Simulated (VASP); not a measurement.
# LiPb (R-3m) in VASP: notebook

The runs below take LiPb through single point, with PBEsol.

All numbers are computed with VASP 6.6.1; they aren't measurements. Logs are shortened: lines on timing, memory, paths and dates and some standing lists are left out, and cuts for length are marked.

### 1 The cell of the first run

It takes space group R-3m (No. 166, trigonal). Conventional cell: a = 4.987 Å, b = 4.987 Å, c = 6.281 Å, α = 90.00°, β = 90.00°, γ = 120.00°. Within 4.0 Å of Li (site symmetry -3m) lie 8 Pb at 3.06 to 3.14 Å and 6 Li at 3.56 Å. Within 4.0 Å of Pb (site symmetry -3m) lie 8 Li at 3.06 to 3.14 Å and 6 Pb at 3.56 Å.

### 2 Single point, PBEsol (strain +0.0150 x Voigt [0, 0, 1, 0, 0, 0])

Contents of INCAR:

```
  PREC = Accurate
  ENCUT = 520
  EDIFF = 1E-7
  ISMEAR = 0
  SIGMA = 0.15
  LREAL = False
  LASPH = True
  NELM = 80
  ALGO = Fast
  ISIF = 2
  LWAVE = False
  LCHARG = False
  GGA = PS
  NBANDS = 16
```

Contents of KPOINTS:

```
Automatic mesh
0
Gamma
  12 12 12
```

Contents of POSCAR:

```
LiPb
1.0
    2.4935002839      1.4396230601      2.0936100500
   -2.4935002839      1.4396230601      2.0936100500
    0.0000000000     -2.8792461203      2.0936100500
Li Pb
1 1
Direct
    0.5000000000      0.5000000000      0.5000000000
    0.0000000000      0.0000000000      0.0000000000
```

Potentials or basis: VASP PAW PBE potentials, release 64 (Li_sv, Pb_d).

Launch:

```sh
$ cat potpaw_PBE.64/Li_sv/POTCAR potpaw_PBE.64/Pb_d/POTCAR > POTCAR
$ mpirun -np 1 vasp_std > vasp.out
```

OUTCAR:

```text
PREC = Accurate
   ENCUT = 520
   EDIFF = 1E-7
   ISMEAR = 0
   LREAL = False
   LASPH = True
   NELM = 80
   ISIF = 2
   GGA = PS

 ion  position               nearest neighbor table
   1  0.500  0.500  0.500-   2 3.06   2 3.06   2 3.06   2 3.06   2 3.06   2 3.06   2 3.14   2 3.14

   2  0.000  0.000  0.000-   1 3.06   1 3.06   1 3.06   1 3.06   1 3.06   1 3.06   1 3.14   1 3.14

  LATTYP: Found a trigonal (rhomboedric) cell.
 ALAT       =     3.5599524242
 COS(alpha) =     0.0187934207

  Lattice vectors:

 A1 = (   2.4935002839,   1.4396230601,   2.0936100500)
 A2 = (  -2.4935002839,   1.4396230601,   2.0936100500)
 A3 = (   0.0000000000,  -2.8792461203,   2.0936100500)

Analysis of symmetry for initial positions (statically):
=====================================================================
 Subroutine PRICEL returns:
 Original cell was already a primitive cell.

 Routine SETGRP: Setting up the symmetry group for a
 trigonal (rhombohedral) supercell.

 Subroutine GETGRP returns: Found 12 space group operations
 (whereof 12 operations were pure point group operations)
 out of a pool of 12 trial point group operations.

The static configuration has the point symmetry D_3d.

Analysis of symmetry for dynamics (positions and initial velocities):
=====================================================================
 Subroutine PRICEL returns:
 Original cell was already a primitive cell.

 Routine SETGRP: Setting up the symmetry group for a
 trigonal (rhombohedral) supercell.

 Subroutine GETGRP returns: Found 12 space group operations
 (whereof 12 operations were pure point group operations)
 out of a pool of 12 trial point group operations.

The dynamic configuration has the point symmetry D_3d.

 Subroutine INISYM returns: Found 12 space group operations
 (whereof 12 operations are pure point group operations),
 and found     1 'primitive' translations

----------------------------------------------------------------------------------------

                                     Primitive cell

  volume of cell :      45.0926

  direct lattice vectors                    reciprocal lattice vectors
     2.493500284  1.439623060  2.093610050     0.200521333  0.115771045  0.159214622
    -2.493500284  1.439623060  2.093610050    -0.200521333  0.115771045  0.159214622
     0.000000000 -2.879246120  2.093610050     0.000000000 -0.231542091  0.159214622

  length of vectors
     3.559952424  3.559952424  3.559952424     0.281000064  0.281000064  0.281000064

  position of ions in fractional coordinates (direct lattice)
     0.500000000  0.500000000  0.500000000
     0.000000000  0.000000000  0.000000000

  ion indices of the primitive-cell ions
   primitive index   ion index
                 1           1
                 2           2

----------------------------------------------------------------------------------------

 KPOINTS: Automatic mesh

Automatic generation of k-mesh.
 Grid dimensions read from file:
 generate k-points for:   12   12   12

 Generating k-lattice:

  Cartesian coordinates                     Fractional coordinates (reciprocal lattice)
     0.016710111  0.009647587  0.013267885     0.083333333  0.000000000  0.000000000
    -0.016710111  0.009647587  0.013267885     0.000000000  0.083333333  0.000000000
     0.000000000 -0.019295174  0.013267885     0.000000000  0.000000000  0.083333333

  Length of vectors
     0.023416672  0.023416672  0.023416672

  Shift w.r.t. Gamma in fractional coordinates (k-lattice)
     0.000000000  0.000000000  0.000000000

 Subroutine IBZKPT returns following result:
 ===========================================

 Found    189 irreducible k-points:

 Following reciprocal coordinates:
            Coordinates               Weight
  0.000000  0.000000  0.000000      1.000000
  0.083333 -0.000000  0.000000      6.000000
  0.166667 -0.000000 -0.000000      6.000000
  0.250000 -0.000000  0.000000      6.000000
  0.333333 -0.000000  0.000000      6.000000
  0.416667  0.000000  0.000000      6.000000
[... 16 lines left out ...]
  0.500000  0.166667  0.000000     12.000000
 -0.416667  0.166667 -0.000000     12.000000
 [... further k-points ...]
   k-points           NKPTS =    189   k-points in BZ     NKDIM =    189   number of bands    NBANDS=     16
   number of dos      NEDOS =    301   number of ions     NIONS =      2
   total plane-waves  NPLWV =  21952
   dimension x,y,z NGX =    28 NGY =   28 NGZ =   28
   dimension x,y,z NGXF=    56 NGYF=   56 NGZF=   56
   ions per type =               1   1
   NGX,Y,Z   is equivalent  to a cutoff of  13.08, 13.08, 13.08 a.u.
   NGXF,Y,Z  is equivalent  to a cutoff of  26.15, 26.15, 26.15 a.u.
 SYSTEM =  unknown system
   PREC   = accura    normal or accurate (medium, high low for compatibility)
   ISTART =      0    job   : 0-new  1-cont  2-samecut
   ICHARG =      2    charge: 1-file 2-atom 10-const
   ISPIN  =      1    spin polarized calculation?
   LNONCOLLINEAR =      F non collinear calculations
   LSORBIT =      F    spin-orbit coupling
   LASPH  =      T    aspherical Exc in radial PAW
   ENCUT  =  520.0 eV  38.22 Ry    6.18 a.u.   6.62  6.62  6.62*2*pi/ulx,y,z
   NELM   =     80;   NELMIN=  2; NELMDL= -5     # of ELM steps
   EDIFF  = 0.1E-06   stopping-criterion for ELM
   LREAL  =      F    real-space projection
   EDIFFG = 0.1E-05   stopping-criterion for IOM
   NSW    =      0    number of steps for IOM
   IBRION =     -1    ionic relax: 0-MD 1-quasi-New 2-CG
   NFREE  =      0    steps in history (QN), initial steepest desc. (CG)
   ISIF   =      2    stress and relaxation
   ISYM   =      2    0-nonsym 1-usesym 2-fastsym
   POTIM  = 0.5000    time-step for ionic-motion
   TEBEG  =    0.0;   TEEND  =   0.0 temperature during run
   PSTRESS=    0.0 pullay stress
   NELECT =      17.0000    total number of electrons
   NUPDOWN=      -1.0000    fix difference up-down
   EMIN   =  10.00;   EMAX   =-10.00  energy-range for DOS
   EFERMI =   0.00;   METHOD = LEGACY
   ISMEAR =     0;   SIGMA  =   0.15  broadening in eV -4-tet -1-fermi 0-gaus
   EFERMI_NEDOS =   21; number of points for ismear=-14 and -15
   IALGO  =     68    algorithm
   IMIX   =      4    mixing-type and parameters
     AMIX     =   0.40;   BMIX     =  1.00
     AMIX_MAG =   1.60;   BMIX_MAG =  1.00
  volume/ion in A,a.u.               =      22.55       152.15
  Fermi-wavevector in a.u.,A,eV,Ry     =   1.182649  2.234883 19.029922  1.398660
  Thomas-Fermi vector in A             =   2.318899
   LORBIT       =      0    0 simple, 1 ext, 2 COOP (PROOUT), +10 PAW based schemes
   GGA     = PS    functional components
   LHFCALC =     F    Hartree Fock is set to
   AEXX    =    0.0000 exact exchange contribution
   IVDW    =     0    specifies the selected vdW correction
   LEPSILON=     F    determine dielectric tensor
   LRPA    =     F    only Hartree local field effects (RPA)
 non-spin polarized calculation
 RMM-DIIS sequential band-by-band and
 Gauss-broadening in eV      SIGMA  =   0.15
  energy-cutoff  :      520.00
  volume of cell :       45.09
 maximum number of plane-waves:      1236
   NGX = 13   NGY = 13   NGZ = 13

 number of electron      17.0000014 magnetization

 Free energy of the ion-electron system (eV)
  ---------------------------------------------------
  ext. energy  EPLUGINS =         0.00000000
  ---------------------------------------------------
  free energy    TOTEN  =        -6.54040530 eV

  energy without entropy =       -6.53059733  energy(sigma->0) =       -6.53550131

 E-fermi :   5.2741     XC(G=0):  -9.4927

 val. band max:        5.2722586112   @ k =   0.5000   0.2500   0.0000
 cond. band min:       5.2742369944   @ k =   0.4167   0.2500   0.0833
 fundamental gap:      0.0019783832
 Fermi energy:         5.2740887686

 k-point     1 :       0.0000    0.0000    0.0000
  band No.  band energies     occupation
      1     -40.7496      2.00000
      2     -11.5385      2.00000
      3     -11.5385      2.00000
      4     -11.3081      2.00000
      5     -11.3081      2.00000
      6     -11.3039      2.00000
[... 8 lines left out ...]
     15      17.9250      0.00000
     16      17.9251      0.00000

 k-point     2 :       0.0833   -0.0000    0.0000
  band No.  band energies     occupation
      1     -40.7494      2.00000
      2     -11.5376      2.00000
      3     -11.5245      2.00000
      4     -11.3131      2.00000
      5     -11.3110      2.00000
      6     -11.3055      2.00000
[... 8 lines left out ...]
     15      17.4592      0.00000
     16      17.6715      0.00000

 k-point     3 :       0.1667   -0.0000   -0.0000
  band No.  band energies     occupation
      1     -40.7493      2.00000
      2     -11.5352      2.00000
      3     -11.4863      2.00000
      4     -11.3267      2.00000
      5     -11.3238      2.00000
      6     -11.3049      2.00000
[... 8 lines left out ...]
     15      16.3571      0.00000
     16      17.0170      0.00000

 k-point     4 :       0.2500   -0.0000    0.0000
  band No.  band energies     occupation
      1     -40.7489      2.00000
      2     -11.5318      2.00000
      3     -11.4344      2.00000
      4     -11.3451      2.00000
      5     -11.3418      2.00000
      6     -11.3034      2.00000
[... 8 lines left out ...]
     15      15.6870      0.00000
     16      16.8862      0.00000
[... 324 lines left out ...]
 k-point    22 :       0.4167    0.1667    0.0000
  band No.  band energies     occupation
      1     -40.7481      2.00000
      2     -11.4903      2.00000
      3     -11.3992      2.00000
      4     -11.3724      2.00000
      5     -11.3215      2.00000
      6     -11.3172      2.00000
[... 8 lines left out ...]
     15      15.7299      0.00000
     16      17.5299      0.00000

 k-point    23 :       0.5000    0.1667    0.0000
  band No.  band energies     occupation
      1     -40.7480      2.00000
      2     -11.4893      2.00000
      3     -11.4040      2.00000
      4     -11.3772      2.00000
      5     -11.3181      2.00000
      6     -11.3065      2.00000
[... 8 lines left out ...]
     15      16.2941      0.00000
     16      16.7527      0.00000

 k-point    24 :      -0.4167    0.1667   -0.0000
  band No.  band energies     occupation
      1     -40.7481      2.00000
      2     -11.4904      2.00000
      3     -11.3984      2.00000
      4     -11.3725      2.00000
      5     -11.3218      2.00000
      6     -11.3173      2.00000
[... 8 lines left out ...]
     15      16.0418      0.00000
     16      17.0602      0.00000

 [... further k-points ...]

------------------------ aborting loop because EDIFF is reached ----------------------------------------

  FORCE on cell =-STRESS in cart. coord.  units (eV):
  Direction    XX          YY          ZZ          XY          YZ          ZX
  --------------------------------------------------------------------------------------
  -------------------------------------------------------------------------------------
  Total       -0.2857838     -0.2857838     -0.5401291      0.0000000      0.0000000      0.0000000
  in kB      -10.1541352    -10.1541352    -19.1912351      0.0000000      0.0000000      0.0000000
  external PRESSURE =     -13.1665018 kB  Pullay stress =       0.0000000 kB

 VOLUME and BASIS-vectors are now :
 -----------------------------------------------------------------------------
  energy-cutoff  :      520.00
  volume of cell :       45.09
      direct lattice vectors                 reciprocal lattice vectors
     2.493500284  1.439623060  2.093610050     0.200521333  0.115771045  0.159214622
    -2.493500284  1.439623060  2.093610050    -0.200521333  0.115771045  0.159214622
     0.000000000 -2.879246120  2.093610050     0.000000000 -0.231542091  0.159214622

 POSITION                                       TOTAL-FORCE (eV/Angst)
 -----------------------------------------------------------------------------------
      0.00000     -0.00000      3.14042        -0.000000      0.000000     -0.000000
      0.00000      0.00000      0.00000         0.000000     -0.000000      0.000000
 -----------------------------------------------------------------------------------
    total drift:                               -0.000000     -0.000000      0.000000

  FREE ENERGIE OF THE ION-ELECTRON SYSTEM (eV)
  ---------------------------------------------------
  free  energy   TOTEN  =        -6.5404052963 eV

  energy  without entropy=       -6.5305973260  energy(sigma->0) =       -6.53550131
```

Wall time 1.9 min (1 thread of AMD EPYC 9R45 (Zen 5), shared host); peak memory 0.22 GiB.

Results:

```yaml
Free_energy: -6.5404 eV
Band_gap_on_the_k_mesh: zero (an odd number of electrons rules out a gap without spin polarisation)
```

Levels at points of the mesh, in eV from the Fermi level:
```tsv
k point	band 7	band 8	band 9	band 10	band 11	band 12
(0.00, 0.00, 0.00)	-10.44	2.17	2.17	2.37	5.28	6.38
(0.50, 0.00, 0.00)	-8.97	-3.92	4.43	4.54	5.79	7.18
(0.50, 0.50, 0.00)	-7.34	-2.79	-2.65	2.24	6.23	8.27
(0.50, 0.50, 0.50)	-5.85	-0.74	-0.52	-0.52	2.36	2.57
```

Caveat: the cell differs from its parent crystal (strain +0.0150 x Voigt [0, 0, 1, 0, 0, 0]); the cutoff is under 1.25 times the usual one of these potentials, so pressure, stress and relaxed cells hold a basis-set (Pulay) error; the PAW data sets were made with another functional, which shifts forces and pressure a little; spin-orbit coupling is left out, which moves the levels of the heavy elements.

### 3 Single point, PBEsol (strain +0.0175 x Voigt [0, 0, 1, 0, 0, 0])

Contents of INCAR:

```
SYSTEM = LiPb
ALGO = Normal
EDIFF = 1E-7
ENCUT = 520
GGA = PS
ISIF = 2
ISMEAR = 0
LASPH = .TRUE.
LCHARG = .FALSE.
LREAL = .FALSE.
LWAVE = .FALSE.
NBANDS = 16
NELM = 80
PREC = Accurate
SIGMA = 0.15
```

Contents of KPOINTS:

```
k-points
0
G
  12 12 12
  0 0 0
```

Contents of POSCAR:

```
LiPb
1.0
    2.4935002839      1.4396230601      2.0987667250
   -2.4935002839      1.4396230601      2.0987667250
    0.0000000000     -2.8792461203      2.0987667250
Li Pb
1 1
Direct
    0.5000000000      0.5000000000      0.5000000000
    0.0000000000      0.0000000000      0.0000000000
```

Potentials or basis: VASP PAW PBE potentials, release 64 (Li_sv, Pb_d).

Launch:

```sh
$ cat potpaw_PBE.64/Li_sv/POTCAR potpaw_PBE.64/Pb_d/POTCAR > POTCAR
$ mpirun -np 1 vasp_std > vasp.out
```

It took 59 s on 1 thread of AMD EPYC 9R45 (Zen 5), shared host; peak memory 0.22 GiB.

Results (log left out):

| Property | Result |
| --- | --- |
| Free energy | -6.5391 eV |
| Band gap on the k mesh | zero (an odd number of electrons rules out a gap without spin polarisation) |

Levels at points of the mesh, in eV from the Fermi level:
| k point | band 5 | band 6 | band 7 | band 8 | band 9 | band 10 | band 11 | band 12 | band 13 | band 14 |
| --- | --- | --- | --- | --- | --- | --- | --- | --- | --- | --- |
| (0.00, 0.00, 0.00) | -16.58 | -16.58 | -10.43 | 2.17 | 2.17 | 2.38 | 5.26 | 6.38 | 6.38 | 12.15 |
| (0.50, 0.00, 0.00) | -16.60 | -16.57 | -8.96 | -3.91 | 4.42 | 4.53 | 5.77 | 7.16 | 7.32 | 8.17 |
| (0.50, 0.50, 0.00) | -16.64 | -16.46 | -7.34 | -2.78 | -2.63 | 2.24 | 6.21 | 8.25 | 8.91 | 8.93 |
| (0.50, 0.50, 0.50) | -16.46 | -16.46 | -5.86 | -0.75 | -0.51 | -0.51 | 2.35 | 2.58 | 2.58 | 6.16 |

Caveat: the cell differs from its parent crystal (strain +0.0175 x Voigt [0, 0, 1, 0, 0, 0]); the cutoff is under 1.25 times the usual one of these potentials, so pressure, stress and relaxed cells hold a basis-set (Pulay) error; the PAW data sets were made with another functional, which shifts forces and pressure a little; spin-orbit coupling is left out, which moves the levels of the heavy elements.

(Part 1 of 2 ends here.)
